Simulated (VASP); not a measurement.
# Lu2C (Cm) in VASP: single point with PBEsol

Aim: the single point of Lu2C with PBEsol.

Everything below comes from runs of VASP 6.6.1. Logs are shortened: lines on timing, memory, paths and dates and some standing lists are left out, and cuts for length are marked.

**1. The cell of the first run**

It takes space group Cm (No. 8, monoclinic). Conventional cell: a = 6.053 Å, b = 3.495 Å, c = 6.176 Å, α = 90.00°, β = 109.07°, γ = 90.00°. Within 3.5 Å of Lu (site symmetry m) lie 3 C at 2.40 to 2.64 Å and 9 Lu at 3.28 to 3.49 Å. Within 3.0 Å of Lu (site symmetry m) lie 3 C at 2.28 to 2.41 Å. C (site symmetry m) has 6 Lu at 2.28 to 2.64 Å within 3.0 Å.

**2. Single point, PBEsol (shortest bond scaled by 1.1)**

The input, INCAR:

```
ALGO = Normal
EDIFF = 1E-6
ENCUT = 520
GGA = PS
ISIF = 2
ISMEAR = -1
LASPH = True
LCHARG = False
LREAL = False
LWAVE = False
NBANDS = 34
NELM = 80
PREC = Accurate
SIGMA = 0.05
```

The input, KPOINTS:

```
k-points
0
Gamma
  10 10 10
```

The input, POSCAR:

```
Lu2C
1.0
    1.7472529933      1.0087769860      5.8376808670
   -1.7472529933      1.0087769860      5.8376808670
    0.0000000000     -2.0175539720      5.8376808670
Lu C
2 1
Direct
    0.2778685915      0.2278685915      0.2278685915
    0.7591727700      0.7591727700      0.7591727700
    0.4629586385      0.5129586385      0.5129586385
```

Potentials or basis: VASP PAW PBE potentials, release 64 (Lu, C).

Run with:

```console
> cat potpaw_PBE.64/Lu/POTCAR potpaw_PBE.64/C/POTCAR > POTCAR
> mpirun -np 1 vasp_std > vasp.out
```

OUTCAR:

```text
EDIFF = 1E-6
   ENCUT = 520
   GGA = PS
   ISIF = 2
   ISMEAR = -1
   LASPH = True
   LREAL = False
   NELM = 80
   PREC = Accurate

 ion  position               nearest neighbor table
   1  0.278  0.228  0.228-   3 2.40   3 2.40   3 2.64   2 3.28   2 3.37   2 3.37   2 3.74   2 3.74

   2  0.759  0.759  0.759-   3 2.28   3 2.41   3 2.41   1 3.28   1 3.37   1 3.37   1 3.74   1 3.74

   3  0.463  0.513  0.513-   2 2.28   1 2.40   1 2.40   2 2.41   2 2.41   1 2.64

  LATTYP: Found a trigonal (rhomboedric) cell.
 ALAT       =     6.1764910698
 COS(alpha) =     0.8399491642

  Lattice vectors:

 A1 = (   1.7472529933,   1.0087769860,   5.8376808670)
 A2 = (  -1.7472529933,   1.0087769860,   5.8376808670)
 A3 = (   0.0000000000,  -2.0175539720,   5.8376808670)

Analysis of symmetry for initial positions (statically):
=====================================================================
 Subroutine PRICEL returns:
 Original cell was already a primitive cell.

 Routine SETGRP: Setting up the symmetry group for a
 trigonal (rhombohedral) supercell.

 Subroutine GETGRP returns: Found  2 space group operations
 (whereof  2 operations were pure point group operations)
 out of a pool of 12 trial point group operations.

The static configuration has the point symmetry C_1h.

Analysis of symmetry for dynamics (positions and initial velocities):
=====================================================================
 Subroutine PRICEL returns:
 Original cell was already a primitive cell.

 Routine SETGRP: Setting up the symmetry group for a
 trigonal (rhombohedral) supercell.

 Subroutine GETGRP returns: Found  2 space group operations
 (whereof  2 operations were pure point group operations)
 out of a pool of 12 trial point group operations.

The dynamic configuration has the point symmetry C_1h.

 Subroutine INISYM returns: Found  2 space group operations
 (whereof  2 operations are pure point group operations),
 and found     1 'primitive' translations

----------------------------------------------------------------------------------------

                                     Primitive cell

  volume of cell :      61.7366

  direct lattice vectors                    reciprocal lattice vectors
     1.747252993  1.008776986  5.837680867     0.286163482  0.165216563  0.057100301
    -1.747252993  1.008776986  5.837680867    -0.286163482  0.165216563  0.057100301
     0.000000000 -2.017553972  5.837680867     0.000000000 -0.330433126  0.057100301

  length of vectors
     6.176491070  6.176491070  6.176491070     0.335330427  0.335330427  0.335330427

  position of ions in fractional coordinates (direct lattice)
     0.277868592  0.227868591  0.227868591
     0.759172770  0.759172770  0.759172770
     0.462958638  0.512958639  0.512958639

  ion indices of the primitive-cell ions
   primitive index   ion index
                 1           1
                 2           2
                 3           3

----------------------------------------------------------------------------------------

 KPOINTS: k-points

Automatic generation of k-mesh.
 Grid dimensions read from file:
 generate k-points for:   10   10   10

 Generating k-lattice:

  Cartesian coordinates                     Fractional coordinates (reciprocal lattice)
     0.028616348  0.016521656  0.005710030     0.100000000  0.000000000  0.000000000
    -0.028616348  0.016521656  0.005710030     0.000000000  0.100000000  0.000000000
     0.000000000 -0.033043313  0.005710030     0.000000000  0.000000000  0.100000000

  Length of vectors
     0.033533043  0.033533043  0.033533043

  Shift w.r.t. Gamma in fractional coordinates (k-lattice)
     0.000000000  0.000000000  0.000000000

 Subroutine IBZKPT returns following result:
 ===========================================

 Found    282 irreducible k-points:

 Following reciprocal coordinates:
            Coordinates               Weight
  0.000000  0.000000  0.000000      1.000000
  0.100000  0.000000  0.000000      2.000000
  0.000000  0.100000  0.000000      4.000000
  0.200000  0.000000  0.000000      2.000000
  0.000000  0.200000  0.000000      4.000000
  0.300000  0.000000 -0.000000      2.000000
[... 16 lines left out ...]
  0.500000  0.100000  0.000000      4.000000
  0.000000  0.500000  0.100000      4.000000
 [... further k-points ...]
   k-points           NKPTS =    282   k-points in BZ     NKDIM =    282   number of bands    NBANDS=     34
   number of dos      NEDOS =    301   number of ions     NIONS =      3
   total plane-waves  NPLWV = 110592
   dimension x,y,z NGX =    48 NGY =   48 NGZ =   48
   dimension x,y,z NGXF=    96 NGYF=   96 NGZF=   96
   ions per type =               2   1
   NGX,Y,Z   is equivalent  to a cutoff of  12.92, 12.92, 12.92 a.u.
   NGXF,Y,Z  is equivalent  to a cutoff of  25.84, 25.84, 25.84 a.u.
 SYSTEM =  unknown system
   PREC   = accura    normal or accurate (medium, high low for compatibility)
   ISTART =      0    job   : 0-new  1-cont  2-samecut
   ICHARG =      2    charge: 1-file 2-atom 10-const
   ISPIN  =      1    spin polarized calculation?
   LNONCOLLINEAR =      F non collinear calculations
   LSORBIT =      F    spin-orbit coupling
   LASPH  =      T    aspherical Exc in radial PAW
   ENCUT  =  520.0 eV  38.22 Ry    6.18 a.u.  11.48 11.48 11.48*2*pi/ulx,y,z
   NELM   =     80;   NELMIN=  2; NELMDL= -5     # of ELM steps
   EDIFF  = 0.1E-05   stopping-criterion for ELM
   LREAL  =      F    real-space projection
   EDIFFG = 0.1E-04   stopping-criterion for IOM
   NSW    =      0    number of steps for IOM
   IBRION =     -1    ionic relax: 0-MD 1-quasi-New 2-CG
   NFREE  =      0    steps in history (QN), initial steepest desc. (CG)
   ISIF   =      2    stress and relaxation
   ISYM   =      2    0-nonsym 1-usesym 2-fastsym
   POTIM  = 0.5000    time-step for ionic-motion
   TEBEG  =    0.0;   TEEND  =   0.0 temperature during run
   PSTRESS=    0.0 pullay stress
   NELECT =      54.0000    total number of electrons
   NUPDOWN=      -1.0000    fix difference up-down
   EMIN   =  10.00;   EMAX   =-10.00  energy-range for DOS
   EFERMI =   0.00;   METHOD = LEGACY
   ISMEAR =    -1;   SIGMA  =   0.05  broadening in eV -4-tet -1-fermi 0-gaus
   EFERMI_NEDOS =   21; number of points for ismear=-14 and -15
   IALGO  =     38    algorithm
   IMIX   =      4    mixing-type and parameters
     AMIX     =   0.40;   BMIX     =  1.00
     AMIX_MAG =   1.60;   BMIX_MAG =  1.00
  volume/ion in A,a.u.               =      20.58       138.87
  Fermi-wavevector in a.u.,A,eV,Ry     =   1.565640  2.958631 33.350988  2.451228
  Thomas-Fermi vector in A             =   2.668086
   LORBIT       =      0    0 simple, 1 ext, 2 COOP (PROOUT), +10 PAW based schemes
   GGA     = PS    functional components
   LHFCALC =     F    Hartree Fock is set to
   AEXX    =    0.0000 exact exchange contribution
   IVDW    =     0    specifies the selected vdW correction
   LEPSILON=     F    determine dielectric tensor
   LRPA    =     F    only Hartree local field effects (RPA)
 non-spin polarized calculation
  energy-cutoff  :      520.00
  volume of cell :       61.74
 maximum number of plane-waves:      1707
 NGX is ok and might be reduce to    48
   NGX = 23   NGY = 23   NGZ = 23

 number of electron      53.9999997 magnetization

 Free energy of the ion-electron system (eV)
  ---------------------------------------------------
  ext. energy  EPLUGINS =         0.00000000
  ---------------------------------------------------
  free energy    TOTEN  =       -20.55307274 eV

  energy without entropy =      -20.53746793  energy(sigma->0) =      -20.54527033

 E-fermi :   2.3426     XC(G=0): -11.1269

 val. band max:        2.3405272571   @ k =  -0.3000  -0.4000   0.1000
 cond. band min:       2.3479695377   @ k =  -0.4000  -0.4000   0.2000
 fundamental gap:      0.0074422805
 Fermi energy:         2.3425745452

 k-point     1 :       0.0000    0.0000    0.0000
  band No.  band energies     occupation
      1     -53.2891      2.00000
      2     -52.9642      2.00000
      3     -24.1486      2.00000
      4     -23.8467      2.00000
      5     -23.7944      2.00000
      6     -23.5905      2.00000
[... 26 lines left out ...]
     33       7.4976      0.00000
     34       7.9331      0.00000

 k-point     2 :       0.1000    0.0000    0.0000
  band No.  band energies     occupation
      1     -53.2874      2.00000
      2     -52.9625      2.00000
      3     -24.1351      2.00000
      4     -23.8828      2.00000
      5     -23.8031      2.00000
      6     -23.5945      2.00000
[... 26 lines left out ...]
     33       7.4965      0.00000
     34       8.1412      0.00000

 k-point     3 :       0.0000    0.1000    0.0000
  band No.  band energies     occupation
      1     -53.2874      2.00000
      2     -52.9625      2.00000
      3     -24.1348      2.00000
      4     -23.8657      2.00000
      5     -23.8215      2.00000
      6     -23.5938      2.00000
[... 26 lines left out ...]
     33       7.5758      0.00000
     34       8.2567      0.00000

 k-point     4 :       0.2000    0.0000    0.0000
  band No.  band energies     occupation
      1     -53.2829      2.00000
      2     -52.9581      2.00000
      3     -24.1023      2.00000
      4     -23.9720      2.00000
      5     -23.8256      2.00000
      6     -23.6249      2.00000
[... 26 lines left out ...]
     33       7.3426      0.00000
     34       8.3174      0.00000

 k-point     5 :       0.0000    0.2000    0.0000
  band No.  band energies     occupation
      1     -53.2828      2.00000
      2     -52.9581      2.00000
      3     -24.0999      2.00000
      4     -23.9438      2.00000
      5     -23.8596      2.00000
      6     -23.6424      2.00000
[... 621 lines left out ...]
 k-point    22 :      -0.1000   -0.4000    0.0000
  band No.  band energies     occupation
      1     -53.2741      2.00000
      2     -52.9497      2.00000
      3     -24.1208      2.00000
      4     -24.0067      2.00000
      5     -23.9313      2.00000
      6     -23.7925      2.00000
[... 26 lines left out ...]
     33       8.0013      0.00000
     34       8.4356      0.00000

 k-point    23 :       0.5000    0.1000    0.0000
  band No.  band energies     occupation
      1     -53.2711      2.00000
      2     -52.9466      2.00000
      3     -24.2045      2.00000
      4     -24.0073      2.00000
      5     -23.9110      2.00000
      6     -23.7970      2.00000
[... 26 lines left out ...]
     33       8.2066      0.00000
     34       8.6184      0.00000

 k-point    24 :       0.0000    0.5000    0.1000
  band No.  band energies     occupation
      1     -53.2710      2.00000
      2     -52.9467      2.00000
      3     -24.1806      2.00000
      4     -23.9986      2.00000
      5     -23.9422      2.00000
      6     -23.8303      2.00000
[... 26 lines left out ...]
     33       8.2111      0.00000
     34       8.7253      0.00000

 [... further k-points ...]
[... 5 lines left out ...]
  --------------------------------------------------------------------------------------
  -------------------------------------------------------------------------------------
  Total       -0.8540077     -1.0466130     -1.3223613      0.1668011      0.0301378      0.0522001
  in kB      -22.1630632    -27.1615240    -34.3176988      4.3287940      0.7821310      1.3546871
  external PRESSURE =     -27.8807620 kB  Pullay stress =       0.0000000 kB

 VOLUME and BASIS-vectors are now :
 -----------------------------------------------------------------------------
  energy-cutoff  :      520.00
  volume of cell :       61.74
      direct lattice vectors                 reciprocal lattice vectors
     1.747252993  1.008776986  5.837680867     0.286163482  0.165216563  0.057100301
    -1.747252993  1.008776986  5.837680867    -0.286163482  0.165216563  0.057100301
     0.000000000 -2.017553972  5.837680867     0.000000000 -0.330433126  0.057100301

 POSITION                                       TOTAL-FORCE (eV/Angst)
 -----------------------------------------------------------------------------------
      0.08736      0.05044      4.28256        -0.242572     -0.140049     -0.680461
      0.00000      0.00000     13.29543        -0.223301     -0.128923      0.128350
     -0.08736     -0.05044      8.69158         0.465874      0.268972      0.552111
 -----------------------------------------------------------------------------------
    total drift:                                0.000025      0.000015      0.000205

  FREE ENERGIE OF THE ION-ELECTRON SYSTEM (eV)
  ---------------------------------------------------
  free  energy   TOTEN  =       -20.5530727390 eV

  energy  without entropy=      -20.5374679258  energy(sigma->0) =      -20.54527033
```

It took 68 min on 1 thread of Intel Xeon 8259CL, shared host; peak memory 0.73 GiB.

Results:

| Quantity | Value |
| --- | --- |
| Free energy | -20.5531 eV |
| Pressure | -2.8 GPa |
| Largest force | 0.771 eV/Å |
| Band gap on the k mesh | zero (bands 27 and 28 overlap by 0.23 eV) |

Forces in eV/Å, atoms in the order of the input:
```
Lu  -0.243 -0.140 -0.680
Lu  -0.223 -0.129  0.128
C    0.466  0.269  0.552
```

Stress tensor (GPa, compression positive):
```
-2.22  0.43  0.14
 0.43 -2.72  0.08
 0.14  0.08 -3.43
```

Caveat: the cell differs from its parent crystal (shortest bond scaled by 1.1); the PAW data sets were made with another functional, which shifts forces and pressure a little; spin-orbit coupling is left out, which moves the levels of the heavy elements.
